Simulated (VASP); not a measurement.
# Gap of InP, level by level, part 7 of 8

Wanted: bands and gap of InP from one functional after another. LASPH is on for some levels and off for others; the table marks which. The start is a cell from a database of measured crystal structures.

VASP 6.6.1, plane waves and PAW; the level of theory is named at each step.

So far, least gap on mesh and path (eV): step 2 (bands, level LDA, k 4×4×4) 0.469; step 10 (bands, level PBE0, k 4×4×4) 2.19; step 11 (bands, level HSEsol, k 4×4×4) 1.42; step 12 (bands, level r2SCANh, k 4×4×4) 1.65; step 13 (bands, level B3LYP, k 4×4×4) 1.79.

## 14. Bands with PBE + SOC

This step: PBE, spin-orbit coupling; plane waves and PAW (In_d, P) (VASP 6.6.1).

Spin-orbit coupling needs spinors and the noncollinear program, where each band holds one electron.

Input file INCAR:

```
SYSTEM = InP
PREC = Accurate
ENCUT = 400
EDIFF = 1E-06
NELM = 100
ISMEAR = 0
SIGMA = 0.02
LREAL = .FALSE.
ALGO = Normal
GGA = PE
LNONCOLLINEAR = .TRUE.
MAGMOM = 0 0 0 0 0 0
NBANDS = 30
GGA_COMPAT = .FALSE.
LASPH = .TRUE.
LSORBIT = .TRUE.
LORBIT = 11
LWAVE = .FALSE.
LCHARG = .FALSE.
KPAR = 4
```

Input file POSCAR:

```
InP
1.0
    0.0000000000      2.9343500000      2.9343500000
    2.9343500000      0.0000000000      2.9343500000
    2.9343500000      2.9343500000      0.0000000000
In P
1 1
Direct
    0.0000000000      0.0000000000      0.0000000000
    0.2500000000      0.2500000000      0.2500000000
```

Input file KPOINTS:

```
Automatic mesh
0
Gamma
6 6 6
0 0 0
```

Input file KPOINTS_OPT:

```
Line mode
16
Line-mode
Reciprocal
  0.00000000   0.00000000   0.00000000 GAMMA
  0.50000000   0.00000000   0.50000000 X

  0.50000000   0.00000000   0.50000000 X
  0.50000000   0.25000000   0.75000000 W

  0.50000000   0.25000000   0.75000000 W
  0.37500000   0.37500000   0.75000000 K

  0.37500000   0.37500000   0.75000000 K
  0.00000000   0.00000000   0.00000000 GAMMA

  0.00000000   0.00000000   0.00000000 GAMMA
  0.50000000   0.50000000   0.50000000 L

  0.50000000   0.50000000   0.50000000 L
  0.62500000   0.25000000   0.62500000 U

  0.62500000   0.25000000   0.62500000 U
  0.50000000   0.25000000   0.75000000 W

  0.50000000   0.25000000   0.75000000 W
  0.50000000   0.50000000   0.50000000 L

  0.50000000   0.50000000   0.50000000 L
  0.37500000   0.37500000   0.75000000 K

  0.62500000   0.25000000   0.62500000 U
  0.50000000   0.00000000   0.50000000 X
```

PAW data sets: In_d and P (PBE family, release 64).

Run with:

```sh
$ mpirun -np 4 vasp_ncl
```

Numbers of over 12 decimals in the logs are rounded to 6 here.

What it wrote:

```text
[... set-up lines as in an earlier step ...]
 entering main loop
       N       E                     dE             d eps       ncg     rms          rms(c)
DAV:   1     0.147083811996E+03    0.14708E+03   -0.68841E+03  1332   0.114E+03
DAV:   2     0.694790750214E+01   -0.14014E+03   -0.13351E+03  1358   0.329E+02
DAV:   3    -0.814325520019E+01   -0.15091E+02   -0.14856E+02  1600   0.120E+02
DAV:   4    -0.879692617442E+01   -0.65367E+00   -0.65229E+00  1630   0.254E+01
[...]
DAV:  11    -0.841007760547E+01   -0.14564E-03   -0.29817E-04  1700   0.193E-01    0.164E-02
DAV:  12    -0.841008684465E+01   -0.92392E-05   -0.32076E-05  1740   0.449E-02    0.196E-02
DAV:  13    -0.841008693631E+01   -0.91659E-07   -0.24374E-06  1678   0.115E-02
   1 F= -.84100869E+01 E0= -.84100869E+01  d E =-.534033E-13  mag=     0.0000    -0.0000    -0.0000
 Start KPOINTS_OPT (optional k-point list driver)
k-point batch [1-22\160]
       N       E                     dE             ncg
DAV:   1     0.154706109612E+04   -0.56446E+04     1326
DAV:   2    -0.147711925252E+04   -0.30242E+04     1338
DAV:   3    -0.180659792105E+04   -0.32948E+03     1716
DAV:   4    -0.181941695383E+04   -0.12819E+02     1640
DAV:   5    -0.182013179752E+04   -0.71484E+00     2104
DAV:   6    -0.182013950694E+04   -0.77094E-02     1690
DAV:   7    -0.182013997721E+04   -0.47027E-03     2036
DAV:   8    -0.182013998625E+04   -0.90433E-05     1778
DAV:   9    -0.182013998653E+04   -0.28461E-06     1150
[...]
k-point batch [155-160\160]
       N       E                     dE             ncg
DAV:   1     0.892684063614E+04   -0.28494E+04      360
DAV:   2     0.810634195396E+04   -0.82050E+03      368
DAV:   3     0.802277462160E+04   -0.83567E+02      464
DAV:   4     0.801972460159E+04   -0.30500E+01      496
DAV:   5     0.801954589760E+04   -0.17870E+00      596
DAV:   6     0.801954406709E+04   -0.18305E-02      498
DAV:   7     0.801954396114E+04   -0.10595E-03      564
DAV:   8     0.801954395896E+04   -0.21799E-05      530
DAV:   9     0.801954395889E+04   -0.62728E-07      388
```

Wall time 41 s (4 MPI ranks of Intel Xeon 6975P-C (Granite Rapids), shared host); peak memory 1 GiB.

OUTCAR, selected parts (step 14):

```text
  Total        0.9238798      0.9238798      0.9238798      0.0000000      0.0000000     -0.0000000
  in kB       29.2927610     29.2927610     29.2927610      0.0000000      0.0000000     -0.0000000
  external PRESSURE =      29.2927610 kB  Pullay stress =       0.0000000 kB

 POSITION                                       TOTAL-FORCE (eV/Angst)
 -----------------------------------------------------------------------------------
      0.00000      0.00000      0.00000         0.000000      0.000000      0.000000
      1.46717      1.46717      1.46717        -0.000000     -0.000000     -0.000000
 -----------------------------------------------------------------------------------
    total drift:                                0.000000      0.000000      0.000000

  FREE ENERGIE OF THE ION-ELECTRON SYSTEM (eV)
  ---------------------------------------------------
  free  energy   TOTEN  =        -8.4100869363 eV

  energy  without entropy=       -8.4100869363  energy(sigma->0) =       -8.41008694

 magnetization (x)
# of ion       s       p       d       tot
------------------------------------------
    1        0.000  -0.000   0.000  -0.000
    2        0.000   0.000   0.000   0.000
--------------------------------------------------
tot          0.000   0.000   0.000   0.000

 magnetization (y)
# of ion       s       p       d       tot
------------------------------------------
    1        0.000   0.000   0.000   0.000
    2        0.000   0.000   0.000   0.000
--------------------------------------------------
tot          0.000   0.000   0.000   0.000

 magnetization (z)
# of ion       s       p       d       tot
------------------------------------------
    1       -0.000  -0.000   0.000  -0.000
    2        0.000  -0.000   0.000  -0.000
--------------------------------------------------
tot          0.000  -0.000   0.000  -0.000

[... 1 part as in an earlier step ...]

[... 2 further parts left out ...]
[key lines of the parts left out:]
E-fermi :   5.2735
```

LASPH is switched on together with spin-orbit coupling, so the change from the scalar run holds both. At this level the cell is under a pressure of 2.9 GPa, so at these settings it is away from equilibrium.

Electronic bands along the path, in eV, zero at the valence-band top; v1 is the highest filled band, c1 the lowest empty one:

| point | v4 | v3 | v2 | v1 | c1 | c2 | c3 | c4 |
| --- | --- | --- | --- | --- | --- | --- | --- | --- |
| Γ | 0.00 | 0.00 | 0.00 | 0.00 | 0.66 | 0.66 | 3.76 | 3.76 |
| 0.53 of the way | -1.59 | -1.59 | -1.50 | -1.50 | 2.35 | 2.35 | 3.08 | 3.08 |
| X | -2.39 | -2.39 | -2.29 | -2.29 | 1.74 | 1.74 | 2.24 | 2.24 |
| 0.47 of the way | -2.73 | -2.64 | -2.59 | -2.58 | 2.52 | 2.58 | 2.97 | 2.98 |
| W | -3.05 | -2.97 | -2.91 | -2.86 | 4.26 | 4.26 | 4.32 | 4.35 |
| 0.47 of the way | -3.26 | -3.17 | -2.46 | -2.39 | 3.17 | 3.21 | 4.38 | 4.39 |
| K | -3.36 | -3.28 | -1.96 | -1.95 | 2.33 | 2.33 | 4.34 | 4.36 |
| 0.47 of the way | -2.25 | -2.17 | -0.69 | -0.67 | 2.86 | 2.86 | 4.69 | 4.87 |
| Γ | 0.00 | 0.00 | 0.00 | 0.00 | 0.66 | 0.66 | 3.76 | 3.76 |
| 0.47 of the way | -0.58 | -0.58 | -0.50 | -0.48 | 1.77 | 1.77 | 4.57 | 4.57 |
| L | -1.05 | -1.05 | -0.94 | -0.94 | 1.46 | 1.46 | 4.69 | 4.69 |
| 0.53 of the way | -2.67 | -2.60 | -1.45 | -1.44 | 2.66 | 2.66 | 4.51 | 4.53 |
| U | -3.36 | -3.28 | -1.96 | -1.95 | 2.33 | 2.33 | 4.34 | 4.36 |
| 0.47 of the way | -3.28 | -3.19 | -2.37 | -2.31 | 2.99 | 3.03 | 4.37 | 4.38 |
| W | -3.05 | -2.97 | -2.91 | -2.86 | 4.26 | 4.26 | 4.32 | 4.35 |
| 0.47 of the way | -2.86 | -2.77 | -1.78 | -1.70 | 3.22 | 3.25 | 4.11 | 4.19 |
| L | -1.05 | -1.05 | -0.94 | -0.94 | 1.46 | 1.46 | 4.69 | 4.69 |
| 0.53 of the way | -2.67 | -2.60 | -1.45 | -1.44 | 2.66 | 2.66 | 4.51 | 4.53 |
| K | -3.36 | -3.28 | -1.96 | -1.95 | 2.33 | 2.33 | 4.34 | 4.36 |
| jump to U | -3.36 | -3.28 | -1.96 | -1.95 | 2.33 | 2.33 | 4.34 | 4.36 |
| 0.47 of the way | -2.85 | -2.77 | -2.23 | -2.22 | 2.02 | 2.04 | 2.91 | 2.94 |
| X | -2.39 | -2.39 | -2.29 | -2.29 | 1.74 | 1.74 | 2.24 | 2.24 |

Of the projections kept (In, P), the largest for each band there; the rest of the weight can lie on other orbitals:

| point | v4 | v3 | v2 | v1 | c1 | c2 | c3 | c4 |
| --- | --- | --- | --- | --- | --- | --- | --- | --- |
| Γ | P 0.76 | P 0.76 | P 0.76 | P 0.76 | In 0.50 | In 0.50 | In 0.94 | In 0.94 |
| X | P 0.59 | P 0.59 | P 0.61 | P 0.61 | In 0.75 | In 0.75 | In 0.73 | In 0.73 |
| W | P 0.55 | P 0.59 | P 0.58 | P 0.55 | P 0.64 | P 0.63 | P 0.53 | P 0.53 |
| K | P 0.55 | P 0.56 | P 0.61 | P 0.61 | In 0.72 | In 0.73 | P 0.53 | P 0.54 |
| Γ | P 0.76 | P 0.76 | P 0.76 | P 0.76 | In 0.50 | In 0.50 | In 0.94 | In 0.94 |
| L | P 0.66 | P 0.66 | P 0.67 | P 0.67 | In 0.66 | In 0.66 | In 0.85 | In 0.85 |

The gap is 0.66 eV, direct at Γ. Against PBE that is -0.02 eV, on another mesh; this run took 5 times the core time.

## 15. Starting orbitals for the hybrid with PBE + SOC

Again a semilocal start for the hybrid that follows.

Edit INCAR of step 14 so:

```diff
@@ -3,3 +3,3 @@
 ENCUT = 400
-EDIFF = 1E-06
+EDIFF = 1E-05
 NELM = 100
@@ -17,3 +17,3 @@
 LORBIT = 11
-LWAVE = .FALSE.
+LWAVE = .TRUE.
 LCHARG = .FALSE.
```

POSCAR is that of step 14.

Input file KPOINTS:

```
Automatic mesh
0
Gamma
4 4 4
0 0 0
```

Run with:

```sh
$ mpirun -np 4 vasp_ncl
```

What it wrote:

```text
[... set-up lines as in an earlier step ...]
 entering main loop
       N       E                     dE             d eps       ncg     rms          rms(c)
DAV:   1     0.144731522329E+03    0.14473E+03   -0.68323E+03   612   0.114E+03
DAV:   2     0.644810654632E+01   -0.13828E+03   -0.13155E+03   600   0.323E+02
DAV:   3    -0.815378949960E+01   -0.14602E+02   -0.14362E+02   746   0.117E+02
DAV:   4    -0.873374314686E+01   -0.57995E+00   -0.57888E+00   748   0.241E+01
DAV:   5    -0.876337031433E+01   -0.29627E-01   -0.29621E-01   938   0.490E+00    0.574E+00
DAV:   6    -0.833683804104E+01    0.42653E+00   -0.51126E-01   860   0.142E+01    0.338E+00
DAV:   7    -0.831156976396E+01    0.25268E-01   -0.27618E-01   954   0.387E+00    0.142E+00
DAV:   8    -0.831137998210E+01    0.18978E-03   -0.20181E-02   910   0.207E+00    0.814E-01
DAV:   9    -0.831229064403E+01   -0.91066E-03   -0.22866E-03   712   0.332E-01    0.220E-01
DAV:  10    -0.831246404331E+01   -0.17340E-03   -0.11604E-03   862   0.635E-01    0.123E-01
DAV:  11    -0.831263097586E+01   -0.16693E-03   -0.36150E-04   724   0.251E-01    0.148E-02
DAV:  12    -0.831263788084E+01   -0.69050E-05   -0.36564E-05   728   0.477E-02
   1 F= -.83126379E+01 E0= -.83126379E+01  d E =-.752350E-15  mag=     0.0000    -0.0000     0.0000
 writing wavefunctions
```

It took 7.4 s on 4 MPI ranks; peak memory 0.92 GiB; 27 s of CPU time.

From OUTCAR (step 15):

```text
   k-points           NKPTS =     10   k-points in BZ     NKDIM =     10   number of bands    NBANDS=     30

   NELECT =      18.0000    total number of electrons

 E-fermi :   5.3226

 k-point     1 :       0.0000    0.0000    0.0000
  band No.  band energies     occupation
    ...
     14       5.1223      1.00000
     15       5.2189      1.00000
     16       5.2189      1.00000
     17       5.2189      1.00000
     18       5.2189      1.00000
     19       5.8668      0.00000
     20       5.8668      0.00000
     21       8.9502      0.00000
     22       8.9502      0.00000
     23       9.3960      0.00000
    ...

  Total        0.9895446      0.9895446      0.9895446     -0.0000000      0.0000000     -0.0000000
  in kB       31.3747454     31.3747454     31.3747454     -0.0000000      0.0000000     -0.0000000
  external PRESSURE =      31.3747454 kB  Pullay stress =       0.0000000 kB

 POSITION                                       TOTAL-FORCE (eV/Angst)
 -----------------------------------------------------------------------------------
      0.00000      0.00000      0.00000         0.000000     -0.000000     -0.000000
      1.46717      1.46717      1.46717        -0.000000      0.000000      0.000000
 -----------------------------------------------------------------------------------
    total drift:                                0.000000      0.000000      0.000000

  FREE ENERGIE OF THE ION-ELECTRON SYSTEM (eV)
  ---------------------------------------------------
  free  energy   TOTEN  =        -8.3126378808 eV

  energy  without entropy=       -8.3126378808  energy(sigma->0) =       -8.31263788

 Spin-Orbit-Coupling matrix elements
 Ion:    1  E_soc:     -0.0723444
 Ion:    2  E_soc:     -0.0009763

 magnetization (x)
# of ion       s       p       d       tot
------------------------------------------
    1        0.000  -0.000   0.000  -0.000
    2       -0.000  -0.000   0.000  -0.000
--------------------------------------------------
tot         -0.000  -0.000   0.000  -0.000

 magnetization (y)
# of ion       s       p       d       tot
------------------------------------------
    1        0.000  -0.000   0.000  -0.000
    2        0.000   0.000   0.000   0.000
--------------------------------------------------
tot          0.000   0.000   0.000   0.000

 magnetization (z)
# of ion       s       p       d       tot
------------------------------------------
    1        0.000  -0.000  -0.000  -0.000
    2        0.000  -0.000   0.000   0.000
--------------------------------------------------
tot          0.000  -0.000  -0.000  -0.000

[... 6 parts as in an earlier step ...]

[... 10 further parts left out ...]
```

This step gave:

| Quantity | Value |
| --- | --- |
| SCF cycles | 12 |
| irreducible k-points | 10 |
| free energy (TOTEN) | -8.313 eV |
| Fermi energy | 5.323 eV |
| pressure | 3.137 GPa |
| gap on the k-mesh | 0.6479 eV |
| least direct gap on the k-mesh | 0.6479 eV |

On-site spin-orbit energy by atom:

```csv
atom,on-site spin-orbit energy (eV)
In1,-0.0723
P2,-0.0010
```

The run ends at a pressure of 3.14 GPa.

## 16. Bands with HSE06 + SOC

This step: HSE06, spin-orbit coupling; plane waves and PAW (In_d, P) (VASP 6.6.1).

Input file INCAR:

```
SYSTEM = InP
PREC = Accurate
ENCUT = 400
EDIFF = 1E-06
NELM = 100
ISMEAR = 0
SIGMA = 0.02
LREAL = .FALSE.
ALGO = Normal
LHFCALC = .TRUE.
AEXX = 0.25
GGA = PE
HFSCREEN = 0.2
LASPH = .TRUE.
LNONCOLLINEAR = .TRUE.
MAGMOM = 0 0 0 0 0 0
NBANDS = 30
GGA_COMPAT = .FALSE.
LSORBIT = .TRUE.
PRECFOCK = Fast
LORBIT = 11
LWAVE = .FALSE.
LCHARG = .FALSE.
KPAR = 4
```

POSCAR is that of step 15.

KPOINTS is that of step 15.

Edit KPOINTS_OPT of step 14 so:

```diff
@@ -1,3 +1,3 @@
 Line mode
-16
+6
 Line-mode
```

The WAVECAR or CHGCAR of an earlier step is read.

Run with:

```sh
$ mpirun -np 4 vasp_ncl
```

What it wrote:

```text
[... set-up lines as in an earlier step ...]
 entering main loop
       N       E                     dE             d eps       ncg     rms          rms(c)
DAV:   1    -0.995448751923E+01   -0.99545E+01   -0.34655E-01   766   0.826E+00    0.345E+00
DAV:   2    -0.996122065222E+01   -0.67331E-02   -0.44475E-02   740   0.194E+00    0.363E+00
DAV:   3    -0.996099895604E+01    0.22170E-03   -0.26019E-03   850   0.686E-01    0.257E+00
DAV:   4    -0.996085986562E+01    0.13909E-03   -0.20148E-04   856   0.190E-01    0.161E+00
DAV:   5    -0.996082142847E+01    0.38437E-04   -0.37320E-05   774   0.729E-02    0.992E-01
DAV:   6    -0.996081183837E+01    0.95901E-05   -0.91755E-06   782   0.346E-02    0.604E-01
DAV:   7    -0.996080929721E+01    0.25412E-05   -0.17876E-06   612   0.172E-02    0.365E-01
DAV:   8    -0.996080973946E+01   -0.44224E-06   -0.79253E-07   502   0.101E-02
   1 F= -.99608097E+01 E0= -.99608097E+01  d E =-.234857E-19  mag=     0.0000    -0.0000     0.0000
 Start KPOINTS_OPT (optional k-point list driver)
k-point batch [1-10\60]
       N       E                     dE             ncg
DAV:   1     0.673399394476E+03   -0.28634E+04      606
DAV:   2    -0.923700205604E+03   -0.15971E+04      606
DAV:   3    -0.110787682117E+04   -0.18418E+03      756
DAV:   4    -0.111694187826E+04   -0.90651E+01      740
DAV:   5    -0.111734858825E+04   -0.40671E+00      970
DAV:   6    -0.111735502818E+04   -0.64399E-02      826
DAV:   7    -0.111735522200E+04   -0.19382E-03      962
DAV:   8    -0.111735522566E+04   -0.36567E-05      826
DAV:   9    -0.111735522576E+04   -0.98563E-07      592
[...]
k-point batch [51-60\60]
       N       E                     dE             ncg
DAV:   1     0.581153674100E+03   -0.46576E+04      606
DAV:   2    -0.983416373797E+03   -0.15646E+04      608
DAV:   3    -0.115423250892E+04   -0.17082E+03      734
DAV:   4    -0.116171413375E+04   -0.74816E+01      778
DAV:   5    -0.116206990558E+04   -0.35577E+00      942
DAV:   6    -0.116207493836E+04   -0.50328E-02      806
DAV:   7    -0.116207509762E+04   -0.15926E-03      950
DAV:   8    -0.116207510065E+04   -0.30306E-05      804
DAV:   9    -0.116207510075E+04   -0.93512E-07      558
```

It took 9.7 min on 4 MPI ranks; peak memory 1.3 GiB.

Parts of OUTCAR (step 16):

```text
 POSITION                                       TOTAL-FORCE (eV/Angst)
 -----------------------------------------------------------------------------------
      0.00000      0.00000      0.00000         0.000000      0.000000      0.000000
      1.46717      1.46717      1.46717        -0.000000     -0.000000     -0.000000
 -----------------------------------------------------------------------------------
    total drift:                               -0.000004     -0.000008     -0.000000

  FREE ENERGIE OF THE ION-ELECTRON SYSTEM (eV)
  ---------------------------------------------------
  free  energy   TOTEN  =        -9.9608097395 eV

  energy  without entropy=       -9.9608097395  energy(sigma->0) =       -9.96080974

 magnetization (x)
# of ion       s       p       d       tot
------------------------------------------
    1        0.000   0.000   0.000   0.000
    2        0.000  -0.000   0.000  -0.000
--------------------------------------------------
tot          0.000  -0.000   0.000  -0.000

 magnetization (z)
# of ion       s       p       d       tot
------------------------------------------
    1        0.000   0.000   0.000   0.000
    2        0.000   0.000   0.000   0.000
--------------------------------------------------
tot          0.000   0.000   0.000   0.000

[... 2 parts as in an earlier step ...]

[... 2 further parts left out ...]
[key lines of the parts left out:]
E-fermi :   4.8875
```

Electronic bands along the path, in eV, zero at the valence-band top; v1 is the highest filled band, c1 the lowest empty one:

| point | v4 | v3 | v2 | v1 | c1 | c2 | c3 | c4 |
| --- | --- | --- | --- | --- | --- | --- | --- | --- |
| Γ | 0.00 | 0.00 | 0.00 | 0.00 | 1.49 | 1.49 | 4.61 | 4.61 |
| 0.60 of the way | -1.95 | -1.95 | -1.86 | -1.86 | 2.87 | 2.87 | 3.80 | 3.80 |
| X | -2.61 | -2.61 | -2.52 | -2.52 | 2.36 | 2.36 | 2.99 | 2.99 |
| 0.60 of the way | -3.10 | -3.02 | -2.96 | -2.92 | 3.67 | 3.73 | 4.23 | 4.24 |
| W | -3.31 | -3.24 | -3.17 | -3.10 | 5.03 | 5.03 | 5.37 | 5.39 |
| 0.40 of the way | -3.51 | -3.42 | -2.77 | -2.69 | 4.13 | 4.18 | 5.32 | 5.33 |
| K | -3.66 | -3.57 | -2.15 | -2.14 | 3.04 | 3.05 | 5.26 | 5.28 |
| 0.40 of the way | -2.79 | -2.70 | -0.94 | -0.93 | 3.84 | 3.85 | 5.91 | 5.91 |
| Γ | 0.00 | 0.00 | 0.00 | 0.00 | 1.49 | 1.49 | 4.61 | 4.61 |
| 0.40 of the way | -0.52 | -0.52 | -0.43 | -0.42 | 2.61 | 2.61 | 5.33 | 5.33 |
| L | -1.15 | -1.15 | -1.03 | -1.03 | 2.25 | 2.25 | 5.56 | 5.56 |
| 0.60 of the way | -3.12 | -3.03 | -1.68 | -1.67 | 3.45 | 3.45 | 5.57 | 5.59 |
| U | -3.66 | -3.57 | -2.15 | -2.14 | 3.04 | 3.05 | 5.26 | 5.28 |
| 0.40 of the way | -3.59 | -3.50 | -2.48 | -2.42 | 3.57 | 3.61 | 5.29 | 5.31 |
| W | -3.31 | -3.24 | -3.17 | -3.10 | 5.03 | 5.03 | 5.37 | 5.39 |
| 0.40 of the way | -3.28 | -3.19 | -2.12 | -2.03 | 4.32 | 4.33 | 4.92 | 5.01 |
| L | -1.15 | -1.15 | -1.03 | -1.03 | 2.25 | 2.25 | 5.56 | 5.56 |
| 0.60 of the way | -3.12 | -3.03 | -1.68 | -1.67 | 3.45 | 3.45 | 5.57 | 5.59 |
| K | -3.66 | -3.57 | -2.15 | -2.14 | 3.04 | 3.05 | 5.26 | 5.28 |
| jump to U | -3.66 | -3.57 | -2.15 | -2.14 | 3.04 | 3.05 | 5.26 | 5.28 |
| 0.40 of the way | -3.20 | -3.12 | -2.41 | -2.40 | 2.74 | 2.75 | 3.89 | 3.93 |
| X | -2.61 | -2.61 | -2.52 | -2.52 | 2.36 | 2.36 | 2.99 | 2.99 |

Of the projections kept (In, P), the largest for each band there; the rest of the weight can lie on other orbitals:

| point | v4 | v3 | v2 | v1 | c1 | c2 | c3 | c4 |
| --- | --- | --- | --- | --- | --- | --- | --- | --- |
| Γ | P 0.75 | P 0.75 | P 0.75 | P 0.75 | In 0.51 | In 0.51 | In 0.94 | In 0.94 |
| X | P 0.59 | P 0.59 | P 0.60 | P 0.60 | In 0.75 | In 0.75 | In 0.77 | In 0.77 |
| W | P 0.55 | P 0.59 | P 0.57 | P 0.55 | P 0.63 | P 0.63 | In 0.52 | In 0.52 |
| K | P 0.55 | P 0.56 | P 0.61 | P 0.61 | In 0.74 | In 0.75 | In 0.51 | In 0.50 |
| Γ | P 0.75 | P 0.75 | P 0.75 | P 0.75 | In 0.51 | In 0.51 | In 0.94 | In 0.94 |
| L | P 0.65 | P 0.65 | P 0.67 | P 0.67 | In 0.67 | In 0.67 | In 0.86 | In 0.86 |

The gap is 1.49 eV, direct at Γ. Against HSE06 that is -0.03 eV; this run took 8.2 times the core time.

(Part 7 of 8 ends here.)

[Lines on the potential files, build, host, timing and source positions are cut from VASP's logs without a mark.]

[Logs are printed without paths, hosts, clocks, repeated set-up lines and the standing remarks that a program may print on its own settings, such as how far it seeks lower states.]

[Hosts, paths, dates, database ids (printed as entryN), source tags and the programs' standing remarks are cut or masked in the printed files.]

[A measured line is paired with the nearest computed mode of its activity, which favours agreement.]

[In band tables of VASP the shares of atoms and orbitals are scaled to a sum of 1 inside the atoms' spheres.]
